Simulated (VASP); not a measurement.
# Li2Pd (P6/mmm) in VASP: further runs

Runs on Li2Pd. Level: r2SCAN. Tasks: single point.

Everything below comes from runs of VASP 6.6.1. Logs are shortened: lines on timing, memory, paths and dates and some standing lists are left out, and cuts for length are marked.

### Step 1. The cell of the first run

It takes space group P6/mmm (No. 191, hexagonal). The conventional cell has a = 4.009 Å, b = 4.009 Å, c = 2.590 Å, α = 90.00°, β = 90.00°, γ = 120.00°. Within 3.1 Å of Li (site symmetry -6m2) lie 5 Li at 2.31 to 2.59 Å and 6 Pd at 2.65 Å. Within 3.4 Å of Pd (site symmetry 6/mmm) lie 2 Pd at 2.59 Å and 12 Li at 2.65 Å.

### Step 2. Single point, r2SCAN

Contents of POSCAR:

```
Li2Pd
1.0
    4.0087567832      0.0000000000      0.0000000000
   -2.0043783916      3.4716852119      0.0000000000
    0.0000000000      0.0000000000      2.5900051407
Li Pd
2 1
Direct
    0.3333333333      0.6666666667      0.5000000000
    0.6666666667      0.3333333333      0.5000000000
    0.0000000000      0.0000000000      0.0000000000
```

Contents of INCAR.step1:

```
SYSTEM = Li2Pd
PREC = Accurate ; ENCUT = 830
ISMEAR = -1 ; SIGMA = 0.15
LREAL = .FALSE. ; LASPH = .TRUE.
NELM = 120 ; NBANDS = 15
GGA = PE ; ALGO = Normal
EDIFF = 1E-5 ; LWAVE = .TRUE.
LCHARG = .FALSE. ; GGA_COMPAT = .FALSE.
```

Contents of INCAR.step2:

```
SYSTEM = Li2Pd
PREC = Accurate ; ENCUT = 830
EDIFF = 1E-6 ; ISMEAR = -1
SIGMA = 0.15 ; LREAL = .FALSE.
LASPH = .TRUE. ; NELM = 120
ALGO = Normal ; ISIF = 2
LWAVE = .FALSE. ; LCHARG = .FALSE.
METAGGA = R2SCAN ; LMIXTAU = .TRUE.
NBANDS = 15 ; ISTART = 1
GGA_COMPAT = .FALSE.
```

Contents of KPOINTS:

```
Automatic mesh
0
G
  7 7 9
  0 0 0
```

Potentials or basis: VASP PAW PBE potentials, release 64 (Li_sv, Pd).

Run with:

```bash
> cat potpaw_PBE.64/Li_sv/POTCAR potpaw_PBE.64/Pd/POTCAR > POTCAR
> cp INCAR.step1 INCAR
> mpirun -np 1 vasp_std > vasp.out
> cp INCAR.step2 INCAR
> mpirun -np 1 vasp_std > vasp.out
```

OUTCAR:

```text
SYSTEM = Li2Pd
   PREC = Accurate
   ENCUT = 830
   EDIFF = 1E-6
   ISMEAR = -1
   LREAL = .FALSE.
   LASPH = .TRUE.
   NELM = 120
   ISIF = 2
   METAGGA = R2SCAN
   ISTART = 1

 ion  position               nearest neighbor table
   1  0.333  0.667  0.500-   2 2.31   2 2.31   2 2.31   3 2.65   3 2.65   3 2.65   3 2.65   3 2.65
                             3 2.65
   2  0.667  0.333  0.500-   1 2.31   1 2.31   1 2.31   3 2.65   3 2.65   3 2.65   3 2.65   3 2.65
                             3 2.65
   3  0.000  0.000  0.000-   1 2.65   2 2.65   1 2.65   2 2.65   2 2.65   2 2.65   1 2.65   1 2.65
                             2 2.65   2 2.65   1 2.65   1 2.65

  LATTYP: Found a hexagonal cell.
 ALAT       =     4.0087567832
 C/A-ratio  =     0.6460868745

  Lattice vectors:

 A1 = (   4.0087567832,   0.0000000000,   0.0000000000)
 A2 = (  -2.0043783916,   3.4716852119,   0.0000000000)
 A3 = (   0.0000000000,   0.0000000000,   2.5900051407)

Analysis of symmetry for initial positions (statically):
=====================================================================
 Subroutine PRICEL returns:
 Original cell was already a primitive cell.

 Routine SETGRP: Setting up the symmetry group for a
 hexagonal supercell.

 Subroutine GETGRP returns: Found 24 space group operations
 (whereof 24 operations were pure point group operations)
 out of a pool of 24 trial point group operations.

The static configuration has the point symmetry D_6h.

Analysis of symmetry for dynamics (positions and initial velocities):
=====================================================================
 Subroutine PRICEL returns:
 Original cell was already a primitive cell.

 Routine SETGRP: Setting up the symmetry group for a
 hexagonal supercell.

 Subroutine GETGRP returns: Found 24 space group operations
 (whereof 24 operations were pure point group operations)
 out of a pool of 24 trial point group operations.

The dynamic configuration has the point symmetry D_6h.

 Subroutine INISYM returns: Found 24 space group operations
 (whereof 24 operations are pure point group operations),
 and found     1 'primitive' translations

----------------------------------------------------------------------------------------

                                     Primitive cell

  volume of cell :      36.0455

  direct lattice vectors                    reciprocal lattice vectors
[... 100 lines left out ...]
   NELECT =      16.0000    total number of electrons
   NUPDOWN=      -1.0000    fix difference up-down
   EMIN   =  10.00;   EMAX   =-10.00  energy-range for DOS
   EFERMI =   0.00;   METHOD = LEGACY
   ISMEAR =    -1;   SIGMA  =   0.15  broadening in eV -4-tet -1-fermi 0-gaus
   EFERMI_NEDOS =   21; number of points for ismear=-14 and -15
   IALGO  =     38    algorithm
   IMIX   =      4    mixing-type and parameters
     AMIX     =   0.40;   BMIX     =  1.00
     AMIX_MAG =   1.60;   BMIX_MAG =  1.00
  volume/ion in A,a.u.               =      12.02        81.08
  Fermi-wavevector in a.u.,A,eV,Ry     =   1.248815  2.359917 21.218798  1.559538
  Thomas-Fermi vector in A             =   2.382884
   LORBIT       =      0    0 simple, 1 ext, 2 COOP (PROOUT), +10 PAW based schemes
   METAGGA = R2SCAN    functional components
   LHFCALC =     F    Hartree Fock is set to
   AEXX    =    0.0000 exact exchange contribution
   IVDW    =     0    specifies the selected vdW correction
   LEPSILON=     F    determine dielectric tensor
   LRPA    =     F    only Hartree local field effects (RPA)
 non-spin polarized calculation
  energy-cutoff  :      830.00
  volume of cell :       36.05
 maximum number of plane-waves:      1981
 NGX is ok and might be reduce to    40
   NGX = 19   NGY = 19   NGZ = 13

 number of electron      16.0000001 magnetization

 Free energy of the ion-electron system (eV)
  ---------------------------------------------------
  ext. energy  EPLUGINS =         0.00000000
  ---------------------------------------------------
  free energy    TOTEN  =       -28.67419136 eV

  energy without entropy =      -28.62590272  energy(sigma->0) =      -28.65004704

 E-fermi :   5.9921     XC(G=0): -11.2864

 val. band max:        5.8893219567   @ k =   0.4286   0.1429   0.2222
 cond. band min:       6.0639723471   @ k =   0.4286  -0.0000   0.2222
 fundamental gap:      0.1746503904
 Fermi energy:         5.9921047549

 k-point     1 :       0.0000    0.0000    0.0000
  band No.  band energies     occupation
      1     -41.6923      2.00000
      2     -41.5392      2.00000
      3      -0.1008      2.00000
      4       1.2826      2.00000
      5       2.1584      2.00000
      6       2.1584      2.00000
      7       4.5589      1.99986
      8       4.5589      1.99986
      9      10.5374      0.00000
     10      10.5374      0.00000
     11      12.5511      0.00000
     12      12.5511      0.00000
     13      16.8673      0.00000
     14      18.5406      0.00000
[... 401 lines left out ...]
      2     -41.5866      2.00000
      3       2.3481      2.00000
      4       2.4102      2.00000
      5       2.4981      2.00000
      6       3.0508      2.00000
      7       3.0780      2.00000
      8       3.8564      2.00000
      9       6.4929      0.06855
     10       7.5119      0.00008
     11      16.1017      0.00000
     12      16.6222      0.00000
     13      17.1819      0.00000
     14      19.6660      0.00000
     15      20.5199      0.00000

 [... further k-points ...]

------------------------ aborting loop because EDIFF is reached ----------------------------------------

  FORCE on cell =-STRESS in cart. coord.  units (eV):
  Direction    XX          YY          ZZ          XY          YZ          ZX
  --------------------------------------------------------------------------------------
  -------------------------------------------------------------------------------------
  Total        2.3338523      2.3338523      2.3569179      0.0000000      0.0000000     -0.0000000
  in kB      103.7369045    103.7369045    104.7621384      0.0000000      0.0000000     -0.0000000
  external PRESSURE =     104.0786491 kB  Pullay stress =       0.0000000 kB

 VOLUME and BASIS-vectors are now :
 -----------------------------------------------------------------------------
  energy-cutoff  :      830.00
  volume of cell :       36.05
      direct lattice vectors                 reciprocal lattice vectors
     4.008756783  0.000000000  0.000000000     0.249453897  0.144022274  0.000000000
    -2.004378392  3.471685212  0.000000000     0.000000000  0.288044549  0.000000000
     0.000000000  0.000000000  2.590005141     0.000000000  0.000000000  0.386099620

 POSITION                                       TOTAL-FORCE (eV/Angst)
 -----------------------------------------------------------------------------------
     -0.00000      2.31446      1.29500        -0.000000      0.000000      0.000000
      2.00438      1.15723      1.29500         0.000000     -0.000000      0.000000
      0.00000      0.00000      0.00000         0.000000      0.000000      0.000000
 -----------------------------------------------------------------------------------
    total drift:                                0.000000      0.000000      0.000000

  FREE ENERGIE OF THE ION-ELECTRON SYSTEM (eV)
  ---------------------------------------------------
  free  energy   TOTEN  =       -28.6741913558 eV

  energy  without entropy=      -28.6259027170  energy(sigma->0) =      -28.65004704
```

OUTCAR.step1:

```text
SYSTEM = Li2Pd
   PREC = Accurate
   ENCUT = 830
   ISMEAR = -1
   LREAL = .FALSE.
   LASPH = .TRUE.
[... 660 lines left out ...]
     -0.00000      2.31446      1.29500         0.000000     -0.000000     -0.000000
      2.00438      1.15723      1.29500        -0.000000      0.000000      0.000000
      0.00000      0.00000      0.00000         0.000000      0.000000      0.000000
 -----------------------------------------------------------------------------------
    total drift:                                0.000000      0.000000      0.000000

  FREE ENERGIE OF THE ION-ELECTRON SYSTEM (eV)
  ---------------------------------------------------
  free  energy   TOTEN  =       -10.0090501276 eV

  energy  without entropy=       -9.9580482427  energy(sigma->0) =       -9.98354919
```

OSZICAR.step1:

```text
N       E                     dE             d eps       ncg     rms          rms(c)
DAV:   1     0.101580191956E+03    0.10158E+03   -0.93567E+03  1200   0.155E+03
DAV:   2    -0.272883317902E+01   -0.10431E+03   -0.94547E+02  1424   0.307E+02
DAV:   3    -0.103397264147E+02   -0.76109E+01   -0.74591E+01  2263   0.577E+01
DAV:   4    -0.104888018985E+02   -0.14908E+00   -0.14891E+00  1362   0.981E+00
DAV:   5    -0.104917154073E+02   -0.29135E-02   -0.29134E-02  1807   0.106E+00    0.625E+00
DAV:   6    -0.101645808090E+02    0.32713E+00   -0.21359E+00  1277   0.144E+01    0.222E+00
DAV:   7    -0.100197723977E+02    0.14481E+00   -0.31178E-01  1277   0.562E+00    0.896E-01
DAV:   8    -0.100101418404E+02    0.96306E-02   -0.12696E-02  1709   0.737E-01    0.360E-01
DAV:   9    -0.100089968463E+02    0.11450E-02   -0.46532E-03  1550   0.627E-01    0.748E-02
DAV:  10    -0.100090529028E+02   -0.56056E-04   -0.11261E-04  1510   0.920E-02    0.135E-02
DAV:  11    -0.100090501276E+02    0.27752E-05   -0.14043E-05  1247   0.390E-02
   1 F= -.10009050E+02 E0= -.99835492E+01  d E =-.510019E-01
```

Wall time 2.5 min (1 thread of Oxide Virtual Turin-like, shared host); peak memory 0.19 GiB.

What came out:

```
Free energy            : -28.6742 eV
Pressure               : 10.4 GPa
Band gap on the k mesh : zero (bands 8 and 9 overlap by 2.32 eV)
```

Stress tensor (GPa, compression positive):
```
10.37  0.00  0.00
 0.00 10.37  0.00
 0.00  0.00 10.48
```

Caveat: the cell stands under pressure; the PAW data sets were made with another functional, which shifts forces and pressure a little.

### Step 3. Single point, r2SCAN

This run uses another cell than the first one, of 12.79 Å³/atom.

Contents of POSCAR:

```
Li2Pd
1.0
    4.1136085113      0.0000000000      0.0000000000
   -2.0568042557      3.5624894720      0.0000000000
    0.0000000000      0.0000000000      2.6180403455
Li Pd
2 1
Direct
    0.3333333333      0.6666666667      0.5000000000
    0.6666666667      0.3333333333      0.5000000000
    0.0000000000      0.0000000000      0.0000000000
```

Contents of INCAR.step1:

```
  ALGO = Normal
  EDIFF = 1E-5
  ENCUT = 830
  GGA = PE
  GGA_COMPAT = F
  ISMEAR = -1
  LASPH = T
  LCHARG = F
  LREAL = F
  LWAVE = T
  NBANDS = 15
  NELM = 120
  PREC = Accurate
  SIGMA = 0.15
```

Contents of INCAR.step2:

```
  ALGO = Normal
  EDIFF = 1E-6
  ENCUT = 830
  GGA_COMPAT = F
  ISIF = 2
  ISMEAR = -1
  ISTART = 1
  LASPH = T
  LCHARG = F
  LMIXTAU = T
  LREAL = F
  LWAVE = F
  METAGGA = R2SCAN
  NBANDS = 15
  NELM = 120
  PREC = Accurate
  SIGMA = 0.15
```

Contents of KPOINTS:

```
k-points
0
Gamma
  7 7 9
```

Potentials or basis: VASP PAW PBE potentials, release 64 (Li_sv, Pd).

Run with:

```bash
> cat potpaw_PBE.64/Li_sv/POTCAR potpaw_PBE.64/Pd/POTCAR > POTCAR
> cp INCAR.step1 INCAR
> mpirun -np 1 vasp_std > vasp.out
> cp INCAR.step2 INCAR
> mpirun -np 1 vasp_std > vasp.out
```

It took 2.9 min on 1 thread of Oxide Virtual Turin-like, shared host; peak memory 0.21 GiB.

Results (log left out):

- Free energy: -28.7882 eV
- Pressure: 5.2 GPa
- Band gap on the k mesh: zero (bands 8 and 9 overlap by 2.28 eV)

Stress tensor (GPa, compression positive):
```
5.27 0.00 0.00
0.00 5.27 0.00
0.00 0.00 5.00
```

Levels at points of the mesh, in eV from the Fermi level:
| k point | band 5 | band 6 | band 7 | band 8 | band 9 | band 10 | band 11 | band 12 |
| --- | --- | --- | --- | --- | --- | --- | --- | --- |
| (0.00, 0.00, 0.00) | -3.59 | -3.59 | -1.33 | -1.33 | 4.30 | 4.30 | 6.21 | 6.21 |

Caveat: the cell stands under pressure; the PAW data sets were made with another functional, which shifts forces and pressure a little.

### Step 4. Single point, r2SCAN

This run uses another cell than the first one, of 13.38 Å³/atom.

Contents of POSCAR:

```
Li2Pd
1.0
    4.1902376759      0.0000000000      0.0000000000
   -2.0951188380      3.6288522753      0.0000000000
    0.0000000000      0.0000000000      2.6400266253
Li Pd
2 1
Direct
    0.3333333333      0.6666666667      0.5000000000
    0.6666666667      0.3333333333      0.5000000000
    0.0000000000      0.0000000000      0.0000000000
```

INCAR.step1 is that of step 3.

INCAR.step2, as its differences from that of step 3:

```diff
@@ -8,5 +8,7 @@
   LASPH = T
-  LCHARG = F
+  LCHARG = T
+  LELF = T
   LMIXTAU = T
   LREAL = F
+  LVHAR = T
   LWAVE = F
```

KPOINTS is that of step 3.

Run with:

```bash
> cat potpaw_PBE.64/Li_sv/POTCAR potpaw_PBE.64/Pd/POTCAR > POTCAR
> cp INCAR.step1 INCAR
> mpirun -np 1 vasp_std > vasp.out
> cp INCAR.step2 INCAR
> mpirun -np 1 vasp_std > vasp.out
```

It took 3.2 min on 1 thread of Oxide Virtual Turin-like, shared host; peak memory 0.2 GiB.

The run converged. Its results:

* Free energy: -28.8287 eV
* Pressure: 2.0 GPa
* Band gap on the k mesh: zero (bands 8 and 9 overlap by 2.25 eV)

Stress tensor (GPa, compression positive):
```
2.04 0.00 0.00
0.00 2.04 0.00
0.00 0.00 1.95
```

Levels at points of the mesh, in eV from the Fermi level:
```
           k point  band 4  band 5  band 6  band 7  band 8  band 9  band 10  band 11  band 12  band 13
(0.00, 0.00, 0.00)   -4.26   -3.42   -3.42   -1.25   -1.25    4.15     4.15     5.97     5.97    10.00
```

Caveat: the PAW data sets were made with another functional, which shifts forces and pressure a little.

### Step 5. Single point, r2SCAN

This run uses another cell than the first one, of 13.86 Å³/atom.

Contents of POSCAR:

```
Li2Pd
1.0
    4.2507551400      0.0000000000      0.0000000000
   -2.1253775700      3.6812619365      0.0000000000
    0.0000000000      0.0000000000      2.6580678820
Li Pd
2 1
Direct
    0.3333333333      0.6666666667      0.5000000000
    0.6666666667      0.3333333333      0.5000000000
    0.0000000000      0.0000000000      0.0000000000
```

Contents of INCAR.step1:

```
SYSTEM = Li2Pd
PREC = Accurate ; ENCUT = 830
ISMEAR = -1 ; SIGMA = 0.15
LREAL = .False. ; LASPH = .True.
NELM = 120 ; NBANDS = 15
GGA = PE ; ALGO = Normal
EDIFF = 1E-5 ; LWAVE = .True.
LCHARG = .False. ; GGA_COMPAT = .False.
```

Contents of INCAR.step2:

```
SYSTEM = Li2Pd
PREC = Accurate ; ENCUT = 830
EDIFF = 1E-6 ; ISMEAR = -1
SIGMA = 0.15 ; LREAL = .False.
LASPH = .True. ; NELM = 120
ALGO = Normal ; ISIF = 2
LWAVE = .False. ; LCHARG = .False.
METAGGA = R2SCAN ; LMIXTAU = .True.
NBANDS = 15 ; ISTART = 1
GGA_COMPAT = .False.
```

Contents of KPOINTS:

```
Automatic mesh
0
Gamma
  7 7 9
  0 0 0
```

Run with:

```bash
> cat potpaw_PBE.64/Li_sv/POTCAR potpaw_PBE.64/Pd/POTCAR > POTCAR
> cp INCAR.step1 INCAR
> mpirun -np 1 vasp_std > vasp.out
> cp INCAR.step2 INCAR
> mpirun -np 1 vasp_std > vasp.out
```

It took 2.4 min on 1 thread of Oxide Virtual Turin-like, shared host; peak memory 0.21 GiB.

The run converged. Its results:

```
Free energy            : -28.8378 eV
Pressure               : -0.2 GPa
Band gap on the k mesh : zero (bands 8 and 9 overlap by 2.23 eV)
```

Stress tensor (GPa, compression positive):
```
-0.21  0.00  0.00
 0.00 -0.21  0.00
 0.00  0.00 -0.12
```

Levels at points of the mesh, in eV from the Fermi level:
```tsv
k point	band 4	band 5	band 6	band 7	band 8	band 9	band 10	band 11	band 12	band 13
(0.00, 0.00, 0.00)	-4.11	-3.28	-3.28	-1.20	-1.20	4.04	4.04	5.80	5.80	9.70
```

Caveat: the PAW data sets were made with another functional, which shifts forces and pressure a little.

### Step 6. The runs side by side

```tsv
cell	gap on the mesh (eV)	pressure (GPa)
a = 4.009, b = 4.009, c = 2.590 Å, angles 90.0, 90.0, 120.0°, 3 atoms	none	10.4
a = 4.114, b = 4.114, c = 2.618 Å, angles 90.0, 90.0, 120.0°, 3 atoms	none	5.2
a = 4.190, b = 4.190, c = 2.640 Å, angles 90.0, 90.0, 120.0°, 3 atoms	none	2.0
a = 4.251, b = 4.251, c = 2.658 Å, angles 90.0, 90.0, 120.0°, 3 atoms	none	-0.2
```

Alike in all rows: task single point; level r2SCAN; potentials or basis VASP PAW PBE potentials, release 64 (Li_sv, Pd); no spin polarisation; k mesh 7 × 7 × 9; cutoff (eV) 830; smearing fermi-dirac 0.15 eV.

Caveats: the PAW data sets were made with another functional, which shifts forces and pressure a little; the cell stands under pressure (at least some runs).

Total energies depend on the potentials used, so only differences within one code and one set of settings carry meaning.

The gap in the log of VASP goes by the Fermi energy; the results here count the filled bands.